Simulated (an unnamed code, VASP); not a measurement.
## Mg2Al2Se5: VASP beside the unnamed code

Aim: how closely do two programs agree when they are given the same cell, functional and k mesh? The structure shown is the end of the VASP relaxation below.

Method: plane waves, with VASP 6.6.1 beside it; single point at LDA and band structure at LDA, in the unnamed code.

**1. Starting point**

The cell holds 9 atoms: 5 Se, 2 Al and 2 Mg. Cell: a = 3.887 Å, b = 3.887 Å, c = 27.685 Å, α = 90.0°, β = 90.0°, γ = 120.0°. It derives from Mg2Al2Se5. As first built, before any earlier steps moved the atoms: kind sheets cut from a layered crystal; sheets 1. Vacuum lies along c.

Structure file:

```xyz
9
Lattice="3.8873 0.0000 0.0000 -1.9436 3.3665 0.0000 0.0000 0.0000 27.6849" Properties=species:S:1:pos:R:3
Se    0.0000    2.2443   20.0872
Se    1.9436    1.1222   16.7595
Se    0.0000    0.0000   13.8425
Se    0.0000    2.2443   10.9254
Se    1.9436    1.1222    7.5977
Al    1.9436    1.1222   19.0448
Al    0.0000    2.2443    8.6401
Mg    0.0000    2.2443   15.3960
Mg    1.9436    1.1222   12.2889
```

**2. VASP: relaxation, LDA**

This run makes the geometry at which the two programs are then compared.

Lines of VASP's logs that name or quote its potential files are left out.

File INCAR:

```
SYSTEM = Mg2Al2Se5
PREC = Normal
ENCUT = 300
EDIFF = 1E-05
NELM = 120
ISMEAR = 0
SIGMA = 0.05
LREAL = .FALSE.
ALGO = Fast
GGA = CA
NBANDS = 29
LORBIT = 11
LWAVE = .FALSE.
LCHARG = .FALSE.
KPAR = 4
IBRION = 2
NSW = 40
ISIF = 2
EDIFFG = -0.03
POTIM = 0.4
MAXMIX = 40
IDIPOL = 3
LDIPOL = .TRUE.
DIPOL = 0.5 0.5 0.5
```

File POSCAR:

```
Mg2Al2Se5
1.0
    3.8872864200      0.0000000000      0.0000000000
   -1.9436432100      3.3664887910      0.0000000000
    0.0000000000      0.0000000000     27.6849024961
Se Al Mg
5 2 2
Direct
    0.3333333330      0.6666666670      0.7290942240
    0.6666666670      0.3333333330      0.6086058500
    0.0000000000      0.0000000000      0.5000000000
    0.3333333330      0.6666666670      0.3913941500
    0.6666666670      0.3333333330      0.2709057760
    0.6666666670      0.3333333330      0.6911979530
    0.3333333330      0.6666666670      0.3088020470
    0.3333333330      0.6666666670      0.5571369710
    0.6666666670      0.3333333330      0.4428630290
```

File KPOINTS:

```
Automatic mesh
0
Gamma
9 9 1
0 0 0
```

The projector-augmented-wave data sets are Se, Al and Mg (LDA family, release 64).

Run with:

```sh
$ mpirun -np 4 vasp_std
```

Numbers of over 12 decimals in the logs are rounded to 6 here.

Output:

```text
[banner, memory and clock lines left out]
running    4 mpi-ranks, on    1 nodes
 distrk:  each k-point on    1 cores,    4 groups
 distr:  one band on    1 cores,    1 groups

 POSCAR found type information on POSCAR SeAlMg
 POSCAR found :  3 types and       9 ions
 LDA part: xc-table for (Slater(with rela. corr.)+CA(PZ))
 , standard interpolation
 POSCAR, INCAR and KPOINTS ok, starting setup
 FFT: planning ... GRIDC
 FFT: planning ... GRID_SOFT
 FFT: planning ... GRID
 WAVECAR not read
 entering main loop
       N       E                     dE             d eps       ncg     rms          rms(c)
DAV:   1     0.181980720599E+03    0.18198E+03   -0.10601E+04   696   0.684E+02
DAV:   2    -0.191448130173E+02   -0.20113E+03   -0.19514E+03   975   0.159E+02
DAV:   3    -0.427277665689E+02   -0.23583E+02   -0.23431E+02   823   0.587E+01
DAV:   4    -0.434649410618E+02   -0.73717E+00   -0.73608E+00   944   0.121E+01
DAV:   5    -0.434815571664E+02   -0.16616E-01   -0.16612E-01   891   0.172E+00    0.777E+00
RMM:   6    -0.422102913606E+02    0.12713E+01   -0.17191E+00   696   0.403E+00    0.467E+00
RMM:   7    -0.420016341901E+02    0.20866E+00   -0.19611E+00   696   0.413E+00    0.158E+00
RMM:   8    -0.419681197117E+02    0.33514E-01   -0.34179E-01   696   0.212E+00    0.423E-01
RMM:   9    -0.419599496352E+02    0.81701E-02   -0.28693E-02   698   0.706E-01    0.142E-01
RMM:  10    -0.419612432401E+02   -0.12936E-02   -0.86475E-03   751   0.302E-01    0.127E-01
RMM:  11    -0.419611815147E+02    0.61725E-04   -0.26412E-03   696   0.197E-01    0.387E-02
RMM:  12    -0.419612042023E+02   -0.22688E-04   -0.26192E-04   720   0.764E-02    0.236E-02
RMM:  13    -0.419613619686E+02   -0.15777E-03   -0.98189E-05   682   0.403E-02    0.115E-02
RMM:  14    -0.419613871810E+02   -0.25212E-04   -0.28201E-05   519   0.211E-02    0.481E-03
RMM:  15    -0.419614546864E+02   -0.67505E-04   -0.95754E-06   469   0.117E-02    0.256E-03
RMM:  16    -0.419614905444E+02   -0.35858E-04   -0.13657E-05   479   0.105E-02    0.667E-03
RMM:  17    -0.419615020655E+02   -0.11521E-04   -0.29645E-06   418   0.564E-03    0.111E-03
RMM:  18    -0.419615049260E+02   -0.28605E-05   -0.43272E-07   277   0.367E-03
   1 F= -.41961505E+02 E0= -.41961505E+02  d E =-.419615E+02
[... from here on, the cycles between the ionic steps are left out ...]
   2 F= -.41966039E+02 E0= -.41966039E+02  d E =-.453450E-02
   3 F= -.41966905E+02 E0= -.41966905E+02  d E =-.539997E-02
   4 F= -.41969770E+02 E0= -.41969770E+02  d E =-.286502E-02
   5 F= -.41971295E+02 E0= -.41971295E+02  d E =-.438980E-02
   6 F= -.41971455E+02 E0= -.41971455E+02  d E =-.455019E-02
   7 F= -.41974524E+02 E0= -.41974524E+02  d E =-.306883E-02
   8 F= -.41981639E+02 E0= -.41981639E+02  d E =-.101835E-01
   9 F= -.41986567E+02 E0= -.41986567E+02  d E =-.151121E-01
  10 F= -.41986648E+02 E0= -.41986648E+02  d E =-.151928E-01
  11 F= -.41986658E+02 E0= -.41986658E+02  d E =-.152032E-01
  12 F= -.41986546E+02 E0= -.41986546E+02  d E =0.111957E-03
  13 F= -.41986990E+02 E0= -.41986990E+02  d E =-.331636E-03
  14 F= -.41986937E+02 E0= -.41986937E+02  d E =0.533457E-04
 trial-energy change:    0.000053  1 .order    0.000028   -0.000712    0.000768
 step:   1.6844(harm=  1.6844)  dis= 0.00362  next Energy=   -41.987161 (dE=-0.171E-03)
 bond charge predicted
       N       E                     dE             d eps       ncg     rms          rms(c)
DAV:   1    -0.419870318801E+02   -0.89589E-04   -0.26963E-02   746   0.653E-01    0.795E-02
RMM:   2    -0.419871319269E+02   -0.10005E-03   -0.14135E-03   690   0.151E-01    0.180E-02
RMM:   3    -0.419871504259E+02   -0.18499E-04   -0.15703E-04   656   0.558E-02    0.144E-02
RMM:   4    -0.419871517937E+02   -0.13678E-05   -0.21614E-05   486   0.225E-02
  15 F= -.41987152E+02 E0= -.41987152E+02  d E =-.161834E-03
 curvature:  -1.75 expect dE=-0.625E-06 dE for cont linesearch -0.470E-07
 trial: gam=-0.02627 g(F)=  0.358E-06 g(S)=  0.000E+00 ort = 0.337E-05 (trialstep = 0.314E+01)
 search vector abs. value=  0.472E-06
 reached required accuracy - stopping structural energy minimisation
```

From OUTCAR (step 2):

```text
ion  position               nearest neighbor table
   1  0.333  0.667  0.729-   6 2.48   6 2.48   6 2.48
   2  0.667  0.333  0.609-   6 2.29   8 2.66   8 2.66   8 2.66
   3  0.000  0.000  0.500-   8 2.75   9 2.75   8 2.75   9 2.75   9 2.75   8 2.75
   4  0.333  0.667  0.391-   7 2.29   9 2.66   9 2.66   9 2.66
   5  0.667  0.333  0.271-   7 2.48   7 2.48   7 2.48
   6  0.667  0.333  0.691-   2 2.29   1 2.48   1 2.48   1 2.48
   7  0.333  0.667  0.309-   4 2.29   5 2.48   5 2.48   5 2.48
   8  0.333  0.667  0.557-   2 2.66   2 2.66   2 2.66   3 2.75   3 2.75   3 2.75
   9  0.667  0.333  0.443-   4 2.66   4 2.66   4 2.66   3 2.75   3 2.75   3 2.75

  LATTYP: Found a hexagonal cell.
 ALAT       =     3.8872864200
 C/A-ratio  =     7.1219096061

 Subroutine GETGRP returns: Found 12 space group operations
 (whereof 12 operations were pure point group operations)

The static configuration has the point symmetry D_3d.

 Found     12 irreducible k-points:

   k-points           NKPTS =     12   k-points in BZ     NKDIM =     12   number of bands    NBANDS=     29

   dimension x,y,z NGX =    16 NGY =   16 NGZ =  120
   dimension x,y,z NGXF=    32 NGYF=   32 NGZF=  240

   ENCUT  =  300.0 eV  22.05 Ry    4.70 a.u.   5.49  5.49 39.10*2*pi/ulx,y,z

   NELECT =      40.0000    total number of electrons

 k-points in reciprocal lattice and weights: Automatic mesh
   0.00000000  0.00000000  0.00000000       0.012
   0.11111111  0.00000000  0.00000000       0.074
   0.22222222 -0.00000000  0.00000000       0.074
   0.33333333  0.00000000  0.00000000       0.074
   0.44444444 -0.00000000  0.00000000       0.074
   0.11111111  0.11111111  0.00000000       0.074
   0.22222222  0.11111111  0.00000000       0.148
   0.33333333  0.11111111  0.00000000       0.148
   0.44444444  0.11111111  0.00000000       0.074
   0.22222222  0.22222222  0.00000000       0.074
   0.33333333  0.22222222  0.00000000       0.148
   0.33333333  0.33333333  0.00000000       0.025

 dipolmoment           0.000000      0.000000      0.000000 electrons x Angstroem

 average (electrostatic) potential at core
       1 -64.8743       2 -63.5336       3 -63.3486       4 -63.5336       5 -64.8743
       6 -79.5221       7 -79.5221       8 -41.2653       9 -41.2653

 E-fermi :  -0.1793

 k-point     1 :       0.0000    0.0000    0.0000
  band No.  band energies     occupation
    ...
     16      -0.9863      2.00000
     17      -0.6931      2.00000
     18      -0.6931      2.00000
     19      -0.4251      2.00000
     20      -0.4251      2.00000
     21       0.8117      0.00000
     22       0.9959      0.00000
     23       2.8849      0.00000
     24       3.5661      0.00000
     25       3.7477      0.00000
    ...

 k-point     2 :       0.1111    0.0000    0.0000
  band No.  band energies     occupation
    ...
     16      -1.1789      2.00000
     17      -1.0699      2.00000
     18      -0.8935      2.00000
     19      -0.7844      2.00000
     20      -0.4472      2.00000
     21       1.5177      0.00000
     22       1.6374      0.00000
     23       3.3859      0.00000
     24       3.4778      0.00000
     25       3.5319      0.00000
    ...

 k-point     3 :       0.2222   -0.0000    0.0000
  band No.  band energies     occupation
    ...
     16      -1.6950      2.00000
     17      -1.5515      2.00000
     18      -1.2547      2.00000
     19      -1.0174      2.00000
     20      -0.5722      2.00000
     21       1.8739      0.00000
     22       1.9719      0.00000
     23       3.3199      0.00000
     24       3.4332      0.00000
     25       3.8181      0.00000
    ...

  Total       -2.3797692     -2.3797692      0.0067965      0.0000000      0.0000000      0.0000000
  in kB      -10.5239485    -10.5239485      0.0300557      0.0000000      0.0000000      0.0000000
  external PRESSURE =      -7.0059471 kB  Pullay stress =       0.0000000 kB

  energy-cutoff  :      300.00
  volume of cell :      362.30
      direct lattice vectors                 reciprocal lattice vectors
     3.887286420  0.000000000  0.000000000     0.257248860  0.148522699  0.000000000
    -1.943643210  3.366488791  0.000000000     0.000000000  0.297045397  0.000000000
     0.000000000  0.000000000 27.684902496     0.000000000  0.000000000  0.036120770

 POSITION                                       TOTAL-FORCE (eV/Angst)
 -----------------------------------------------------------------------------------
     -0.00000      2.24433     20.08717         0.000000      0.000000      0.001493
      1.94364      1.12216     16.75947         0.000000     -0.000000     -0.000331
      0.00000      0.00000     13.84245         0.000000      0.000000     -0.000000
     -0.00000      2.24433     10.92544        -0.000000      0.000000      0.000331
      1.94364      1.12216      7.59774        -0.000000      0.000000     -0.001493
      1.94364      1.12216     19.04478        -0.000000     -0.000000      0.001393
     -0.00000      2.24433      8.64013         0.000000      0.000000     -0.001393
     -0.00000      2.24433     15.39601        -0.000000      0.000000     -0.000604
      1.94364      1.12216     12.28889         0.000000      0.000000      0.000604
 -----------------------------------------------------------------------------------
    total drift:                                0.000000     -0.000000     -0.000000

  FREE ENERGIE OF THE ION-ELECTRON SYSTEM (eV)
  ---------------------------------------------------
  free  energy   TOTEN  =       -41.9871517937 eV

  energy  without entropy=      -41.9871517937  energy(sigma->0) =      -41.98715179

 reached required accuracy - stopping structural energy minimisation

 vacuum level on the upper side and lower side of the slab         4.717         4.717

 total charge
# of ion       s       p       d       tot
------------------------------------------
    1        1.454   2.420   0.023   3.897
    2        1.442   2.514   0.020   3.976
    3        1.441   2.493   0.012   3.946
    4        1.442   2.514   0.020   3.976
    5        1.454   2.420   0.023   3.897
    6        0.398   0.353   0.000   0.751
    7        0.398   0.353   0.000   0.751
    8        0.155   0.141   0.038   0.334
    9        0.155   0.141   0.038   0.334
--------------------------------------------------
tot          8.341  13.348   0.175  21.864

[... 3 further parts left out ...]
```

CONTCAR:

```
Mg2Al2Se5
   1.00000000000000
     3.8872864200000001    0.0000000000000000    0.0000000000000000
    -1.9436432100000001    3.3664887910000001    0.0000000000000000
     0.0000000000000000    0.0000000000000000   27.6849024961000012
  Se              Al              Mg
     5     2     2
Direct
     0.3333333329999988    0.6666666670000012    0.7255639325769536
     0.6666666670000012    0.3333333329999988    0.6053648441609375
     0.0000000000000000    0.0000000000000000    0.5000000000000000
     0.3333333329999988    0.6666666670000012    0.3946351558390623
     0.6666666670000012    0.3333333329999988    0.2744360674230466
     0.6666666670000012    0.3333333329999988    0.6879119663087939
     0.3333333329999988    0.6666666670000012    0.3120880336912062
     0.3333333329999988    0.6666666670000012    0.5561158290138151
     0.6666666670000012    0.3333333329999988    0.4438841709861850
```

(Continued in part 2 of 3.)

[Lines on the potential files, build, host, timing and source positions are cut from VASP's logs without a mark.]

[Logs are printed without paths, hosts, clocks, repeated set-up lines and the standing remarks that a program may print on its own settings, such as how far it seeks lower states.]

[Hosts, paths, dates, database ids (printed as entryN), source tags and the programs' standing remarks are cut or masked in the printed files.]
